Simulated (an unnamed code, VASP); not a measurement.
# BaAlGeH in VASP and in the unnamed code

```
Ba Al Ge H
1.0
     4.46729    0.00000    0.00000
    -2.23365    3.86879    0.00000
     0.00000    0.00000    4.93402
Ba Al Ge H
1 1 1 1
Direct
  0.00000 0.00000 0.00000
  0.66667 0.33333 0.53950
  0.33333 0.66667 0.45510
  0.66667 0.33333 0.87030
```

Alike in both runs: task single point; functional LDA; k mesh 9 × 9 × 6; occupations gaussian, width 0.05 eV; no spin polarisation.

|  | VASP | unnamed code |
| --- | --- | --- |
| version | VASP 6.6.1 | unnamed code |
| potentials or method | VASP PAW LDA potentials, release 64 (Ba_sv, Al, Ge_d, H) | scalar-relativistic, plane waves, PAW |
| plane-wave cutoff (eV) | 520 | 420 |
| valence electrons in the cell | 28 | 28 |

```csv
,VASP,unnamed code,unnamed code less VASP
gap on the k mesh at the Fermi level (eV),0.65,0.67,+0.014
least direct gap on the mesh (eV),0.95,0.92,-0.028
pressure (GPa),-2.8,-3.2,-0.43
largest component of the traceless stress (GPa),4.43,4.44,+0.014
rms of the force components (eV/Å),0.303,0.299,-0.0040
```

Atom by atom the forces differ by 0.012 eV/Å (rms over components).

Caveats: spin-orbit coupling is left out, which moves the levels of the heavy elements; an odd mesh through Γ misses points on the zone boundary, where band edges often lie. LDA gaps usually lie below the measured ones, often by a third to a half.
